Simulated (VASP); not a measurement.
# YAl2 (Fd-3m) in VASP: electric field gradients with PBEsol

Aim: the electric field gradients of YAl2 with PBEsol.

Program: VASP 6.6.1. These are calculated values, not measurements. Logs are shortened: lines on timing, memory, paths and dates and some standing lists are left out, and cuts for length are marked.

**1. The cell of the first run**

It takes space group Fd-3m (No. 227, cubic). The conventional cell has a = 7.849 Å, b = 7.849 Å, c = 7.849 Å, α = 90.00°, β = 90.00°, γ = 90.00°. Y (site symmetry -43m) has 12 Al at 3.25 Å and 4 Y at 3.40 Å within 4.3 Å. Within 3.7 Å of Al (site symmetry -3m) lie 6 Al at 2.77 Å and 6 Y at 3.25 Å.

**2. Electric field gradients, PBEsol**

INCAR

```
  PREC = Accurate
  ENCUT = 400
  EDIFF = 1E-8
  ISMEAR = -1
  SIGMA = 0.05
  LREAL = F
  LASPH = T
  NELM = 120
  ALGO = Normal
  ISIF = 2
  LWAVE = F
  LCHARG = F
  GGA = PS
  LEFG = T
  NBANDS = 26
  GGA_COMPAT = F
```

KPOINTS

```
regular mesh
0
Gamma
  7 7 7
```

POSCAR

```
YAl2
1.0
    0.0000000000      3.9244367451      3.9244367451
    3.9244367451      0.0000000000      3.9244367451
    3.9244367451      3.9244367451      0.0000000000
Y Al
2 4
Direct
    0.7500000000      0.7500000000      0.7500000000
    0.5000000000      0.5000000000      0.5000000000
    0.1250000000      0.6250000000      0.1250000000
    0.1250000000      0.1250000000      0.6250000000
    0.6250000000      0.1250000000      0.1250000000
    0.1250000000      0.1250000000      0.1250000000
```

Potentials or basis: VASP PAW PBE potentials, release 64 (Y_sv, Al).

Run with:

```
cat potpaw_PBE.64/Y_sv/POTCAR potpaw_PBE.64/Al/POTCAR > POTCAR
mpirun -np 1 vasp_std > vasp.out
```

OUTCAR:

```text
PREC = Accurate
   ENCUT = 400
   EDIFF = 1E-8
   ISMEAR = -1
   LREAL = F
   LASPH = T
   NELM = 120
   ISIF = 2
   GGA = PS

 ion  position               nearest neighbor table
   1  0.750  0.750  0.750-   3 3.25   5 3.25   3 3.25   5 3.25   4 3.25   6 3.25   4 3.25   6 3.25
                             6 3.25   3 3.25   4 3.25   5 3.25   2 3.40   2 3.40   2 3.40   2 3.40
   2  0.500  0.500  0.500-   4 3.25   6 3.25   4 3.25   6 3.25   3 3.25   5 3.25   3 3.25   5 3.25
                             6 3.25   5 3.25   4 3.25   3 3.25   1 3.40   1 3.40   1 3.40   1 3.40
   3  0.125  0.625  0.125-   6 2.77   4 2.77   4 2.77   5 2.77   6 2.77   5 2.77   2 3.25   1 3.25
                             2 3.25   1 3.25   2 3.25   1 3.25
   4  0.125  0.125  0.625-   6 2.77   3 2.77   5 2.77   6 2.77   3 2.77   5 2.77   2 3.25   1 3.25
                             2 3.25   1 3.25   1 3.25   2 3.25
   5  0.625  0.125  0.125-   6 2.77   4 2.77   3 2.77   3 2.77   4 2.77   6 2.77   2 3.25   1 3.25
                             2 3.25   1 3.25   1 3.25   2 3.25
   6  0.125  0.125  0.125-   3 2.77   4 2.77   5 2.77   4 2.77   3 2.77   5 2.77   2 3.25   1 3.25
                             2 3.25   1 3.25   2 3.25   1 3.25

  LATTYP: Found a face centered cubic cell.
 ALAT       =     7.8488734902

  Lattice vectors:

 A1 = (   0.0000000000,   3.9244367451,   3.9244367451)
 A2 = (   3.9244367451,   0.0000000000,   3.9244367451)
 A3 = (   3.9244367451,   3.9244367451,   0.0000000000)

Analysis of symmetry for initial positions (statically):
=====================================================================
 Subroutine PRICEL returns:
 Original cell was already a primitive cell.

 Routine SETGRP: Setting up the symmetry group for a
 face centered cubic supercell.

 Subroutine GETGRP returns: Found 48 space group operations
 (whereof 24 operations were pure point group operations)
 out of a pool of 48 trial point group operations.

The static configuration has the point symmetry T_d .
 The point group associated with its full space group is O_h .

Analysis of symmetry for dynamics (positions and initial velocities):
=====================================================================
 Subroutine PRICEL returns:
 Original cell was already a primitive cell.

 Routine SETGRP: Setting up the symmetry group for a
 face centered cubic supercell.

 Subroutine GETGRP returns: Found 48 space group operations
 (whereof 24 operations were pure point group operations)
 out of a pool of 48 trial point group operations.

The dynamic configuration has the point symmetry T_d .
 The point group associated with its full space group is O_h .

 Subroutine INISYM returns: Found 48 space group operations
 (whereof 24 operations are pure point group operations),
 and found     1 'primitive' translations

----------------------------------------------------------------------------------------

                                     Primitive cell

  volume of cell :     120.8821

  direct lattice vectors                    reciprocal lattice vectors
     0.000000000  3.924436745  3.924436745    -0.127406818  0.127406818  0.127406818
     3.924436745  0.000000000  3.924436745     0.127406818 -0.127406818  0.127406818
     3.924436745  3.924436745  0.000000000     0.127406818  0.127406818 -0.127406818

  length of vectors
     5.549991670  5.549991670  5.549991670     0.220675083  0.220675083  0.220675083

  position of ions in fractional coordinates (direct lattice)
     0.750000000  0.750000000  0.750000000
     0.500000000  0.500000000  0.500000000
     0.125000000  0.625000000  0.125000000
     0.125000000  0.125000000  0.625000000
     0.625000000  0.125000000  0.125000000
     0.125000000  0.125000000  0.125000000

  ion indices of the primitive-cell ions
   primitive index   ion index
                 1           1
                 2           2
                 3           3
                 4           4
                 5           5
                 6           6

----------------------------------------------------------------------------------------

 KPOINTS: regular mesh

Automatic generation of k-mesh.
 Grid dimensions read from file:
 generate k-points for:    7    7    7

 Generating k-lattice:

  Cartesian coordinates                     Fractional coordinates (reciprocal lattice)
    -0.018200974  0.018200974  0.018200974     0.142857143  0.000000000  0.000000000
     0.018200974 -0.018200974  0.018200974     0.000000000  0.142857143  0.000000000
     0.018200974  0.018200974 -0.018200974     0.000000000  0.000000000  0.142857143

  Length of vectors
     0.031525012  0.031525012  0.031525012

  Shift w.r.t. Gamma in fractional coordinates (k-lattice)
     0.000000000  0.000000000  0.000000000

 Subroutine IBZKPT returns following result:
 ===========================================

 Found     20 irreducible k-points:

 Following reciprocal coordinates:
            Coordinates               Weight
  0.000000  0.000000  0.000000      1.000000
  0.142857  0.000000  0.000000      8.000000
  0.285714  0.000000  0.000000      8.000000
  0.428571  0.000000  0.000000      8.000000
  0.142857  0.142857  0.000000      6.000000
  0.285714  0.142857  0.000000     24.000000
[... 12 lines left out ...]
 -0.428571  0.428571  0.142857     24.000000
 -0.285714  0.428571  0.142857     24.000000
   k-points           NKPTS =     20   k-points in BZ     NKDIM =     20   number of bands    NBANDS=     26
   number of dos      NEDOS =    301   number of ions     NIONS =      6
   total plane-waves  NPLWV =  46656
   dimension x,y,z NGX =    36 NGY =   36 NGZ =   36
   dimension x,y,z NGXF=    72 NGYF=   72 NGZF=   72
   ions per type =               2   4
   NGX,Y,Z   is equivalent  to a cutoff of  10.78, 10.78, 10.78 a.u.
   NGXF,Y,Z  is equivalent  to a cutoff of  21.57, 21.57, 21.57 a.u.
 SYSTEM =  unknown system
   PREC   = accura    normal or accurate (medium, high low for compatibility)
   ISTART =      0    job   : 0-new  1-cont  2-samecut
   ICHARG =      2    charge: 1-file 2-atom 10-const
   ISPIN  =      1    spin polarized calculation?
   LNONCOLLINEAR =      F non collinear calculations
   LSORBIT =      F    spin-orbit coupling
   LASPH  =      T    aspherical Exc in radial PAW
   ENCUT  =  400.0 eV  29.40 Ry    5.42 a.u.   9.05  9.05  9.05*2*pi/ulx,y,z
   NELM   =    120;   NELMIN=  2; NELMDL= -5     # of ELM steps
   EDIFF  = 0.1E-07   stopping-criterion for ELM
   LREAL  =      F    real-space projection
   EDIFFG = 0.1E-06   stopping-criterion for IOM
   NSW    =      0    number of steps for IOM
   IBRION =     -1    ionic relax: 0-MD 1-quasi-New 2-CG
   NFREE  =      0    steps in history (QN), initial steepest desc. (CG)
   ISIF   =      2    stress and relaxation
   ISYM   =      2    0-nonsym 1-usesym 2-fastsym
   POTIM  = 0.5000    time-step for ionic-motion
   TEBEG  =    0.0;   TEEND  =   0.0 temperature during run
   PSTRESS=    0.0 pullay stress
   NELECT =      34.0000    total number of electrons
   NUPDOWN=      -1.0000    fix difference up-down
   EMIN   =  10.00;   EMAX   =-10.00  energy-range for DOS
   EFERMI =   0.00;   METHOD = LEGACY
   ISMEAR =    -1;   SIGMA  =   0.05  broadening in eV -4-tet -1-fermi 0-gaus
   EFERMI_NEDOS =   21; number of points for ismear=-14 and -15
   IALGO  =     38    algorithm
   IMIX   =      4    mixing-type and parameters
     AMIX     =   0.40;   BMIX     =  1.00
     AMIX_MAG =   1.60;   BMIX_MAG =  1.00
  volume/ion in A,a.u.               =      20.15       135.96
  Fermi-wavevector in a.u.,A,eV,Ry     =   1.072623  2.026964 15.653779  1.150520
  Thomas-Fermi vector in A             =   2.208399
   LORBIT       =      0    0 simple, 1 ext, 2 COOP (PROOUT), +10 PAW based schemes
   GGA     = PS    functional components
   LHFCALC =     F    Hartree Fock is set to
   AEXX    =    0.0000 exact exchange contribution
   IVDW    =     0    specifies the selected vdW correction
   LEPSILON=     F    determine dielectric tensor
   LRPA    =     F    only Hartree local field effects (RPA)
 non-spin polarized calculation
  energy-cutoff  :      400.00
  volume of cell :      120.88
 maximum number of plane-waves:      2213
   NGX = 19   NGY = 19   NGZ = 19

 number of electron      34.0000004 magnetization

 Free energy of the ion-electron system (eV)
  ---------------------------------------------------
  ext. energy  EPLUGINS =         0.00000000
  ---------------------------------------------------
  free energy    TOTEN  =       -33.30424147 eV

  energy without entropy =      -33.27198658  energy(sigma->0) =      -33.28811402

 E-fermi :   5.8506     XC(G=0): -10.2691

 val. band max:        5.8400883299   @ k =  -0.4286   0.4286   0.0000
 cond. band min:       5.8839686000   @ k =  -0.4286   0.4286   0.0000
 fundamental gap:      0.0438802702
 Fermi energy:         5.8505709245

 k-point     1 :       0.0000    0.0000    0.0000
  band No.  band energies     occupation
      1     -36.3294      2.00000
      2     -36.2426      2.00000
      3     -16.4950      2.00000
      4     -16.4950      2.00000
      5     -16.4950      2.00000
      6     -16.2412      2.00000
[... 18 lines left out ...]
     25      10.2155      0.00000
     26      10.2155      0.00000

 k-point     2 :       0.1429    0.0000    0.0000
  band No.  band energies     occupation
      1     -36.3262      2.00000
      2     -36.2458      2.00000
      3     -16.5020      2.00000
      4     -16.5020      2.00000
      5     -16.4968      2.00000
      6     -16.2422      2.00000
[... 18 lines left out ...]
     25       9.9918      0.00000
[... 492 lines left out ...]
     25      10.0846      0.00000
     26      10.3122      0.00000

 k-point    20 :      -0.2857    0.4286    0.1429
  band No.  band energies     occupation
      1     -36.2921      2.00000
      2     -36.2800      2.00000
      3     -16.5701      2.00000
      4     -16.5563      2.00000
      5     -16.4017      2.00000
      6     -16.3440      2.00000
[... 18 lines left out ...]
     25       9.8286      0.00000
     26      10.1980      0.00000

------------------------ aborting loop because EDIFF is reached ----------------------------------------

  FORCE on cell =-STRESS in cart. coord.  units (eV):
  Direction    XX          YY          ZZ          XY          YZ          ZX
  --------------------------------------------------------------------------------------
  -------------------------------------------------------------------------------------
  Total       -0.9829586     -0.9829586     -0.9829586      0.0000000      0.0000000     -0.0000000
  in kB      -13.0281814    -13.0281814    -13.0281814      0.0000000      0.0000000     -0.0000000
  external PRESSURE =     -13.0281814 kB  Pullay stress =       0.0000000 kB

 VOLUME and BASIS-vectors are now :
 -----------------------------------------------------------------------------
  energy-cutoff  :      400.00
  volume of cell :      120.88
      direct lattice vectors                 reciprocal lattice vectors
     0.000000000  3.924436745  3.924436745    -0.127406818  0.127406818  0.127406818
     3.924436745  0.000000000  3.924436745     0.127406818 -0.127406818  0.127406818
     3.924436745  3.924436745  0.000000000     0.127406818  0.127406818 -0.127406818

 POSITION                                       TOTAL-FORCE (eV/Angst)
 -----------------------------------------------------------------------------------
      5.88666      5.88666      5.88666         0.000000      0.000000      0.000000
      3.92444      3.92444      3.92444        -0.000000     -0.000000     -0.000000
      2.94333      0.98111      2.94333         0.000000     -0.000000      0.000000
      2.94333      2.94333      0.98111         0.000000     -0.000000      0.000000
      0.98111      2.94333      2.94333         0.000000     -0.000000      0.000000
      0.98111      0.98111      0.98111         0.000000     -0.000000      0.000000
 -----------------------------------------------------------------------------------
    total drift:                                0.000000      0.000000      0.000000

  FREE ENERGIE OF THE ION-ELECTRON SYSTEM (eV)
  ---------------------------------------------------
  free  energy   TOTEN  =       -33.3042414653 eV

  energy  without entropy=      -33.2719865823  energy(sigma->0) =      -33.28811402

 Electric field gradients (V/A^2)
---------------------------------------------------------------------
 ion       V_xx      V_yy      V_zz      V_xy      V_xz      V_yz
---------------------------------------------------------------------
   1       0.000     0.000    -0.000     0.000     0.000     0.000
   2       0.000     0.000     0.000     0.000     0.000     0.000
   3      -0.000     0.000    -0.000    -4.585     4.585    -4.585
   4      -0.000    -0.000     0.000     4.585    -4.585    -4.585
   5       0.000    -0.000    -0.000    -4.585    -4.585     4.585
   6      -0.000    -0.000     0.000     4.585     4.585     4.585
---------------------------------------------------------------------

 Electric field gradients after diagonalization (V/A^2)
 (convention: |V_zz| > |V_xx| > |V_yy|)
----------------------------------------------------------------------
 ion       V_xx      V_yy      V_zz     asymmetry (V_yy - V_xx)/ V_zz
----------------------------------------------------------------------
   1      -0.000    -0.000     0.001       0.000
   2      -0.000    -0.000     0.001       0.000
   3      -4.585    -4.585     9.170       0.000
   4      -4.585    -4.585     9.170       0.000
   5      -4.585    -4.585     9.170       0.000
   6      -4.585    -4.585     9.170       0.000
----------------------------------------------------------------------

           NMR quadrupolar parameters

 Cq : quadrupolar parameter    Cq=e*Q*V_zz/h
 eta: asymmetry parameters     (V_yy - V_xx)/ V_zz
 Q  : nuclear electric quadrupole moment in mb (millibarn)
----------------------------------------------------------------------
 ion       Cq(MHz)       eta       Q (mb)
----------------------------------------------------------------------
   1       0.000       0.000       1.000
   2       0.000       0.000       1.000
   3       0.022       0.000       1.000
   4       0.022       0.000       1.000
   5       0.022       0.000       1.000
   6       0.022       0.000       1.000
----------------------------------------------------------------------
```

Run time: 99 s. Hardware: 1 thread of Intel Xeon 8481C, shared host; peak memory 0.22 GiB.

Results:

```
Free energy                             : -33.3042 eV
Pressure                                : -1.3 GPa
Band gap on the k mesh                  : zero (bands 17 and 18 overlap by 2.46 eV)
Largest electric field gradient by atom : Y +0.0; Al +9.2 V/Å²
```

Electric field gradients, principal values (V/Å²):
```
atom   least  middle  greatest (by size)
 1 Y   0.000   0.000               0.001
 2 Y   0.000   0.000               0.001
3 Al  -4.585  -4.585               9.170
4 Al  -4.585  -4.585               9.170
5 Al  -4.585  -4.585               9.170
6 Al  -4.585  -4.585               9.170
```

Caveat: without QUAD_EFG the Cq values of the log hold for a quadrupole moment of 1 mb, not for the nuclei; the PAW data sets were made with another functional, which shifts forces and pressure a little.

The gap in the log of VASP goes by the Fermi energy; the results here count the filled bands.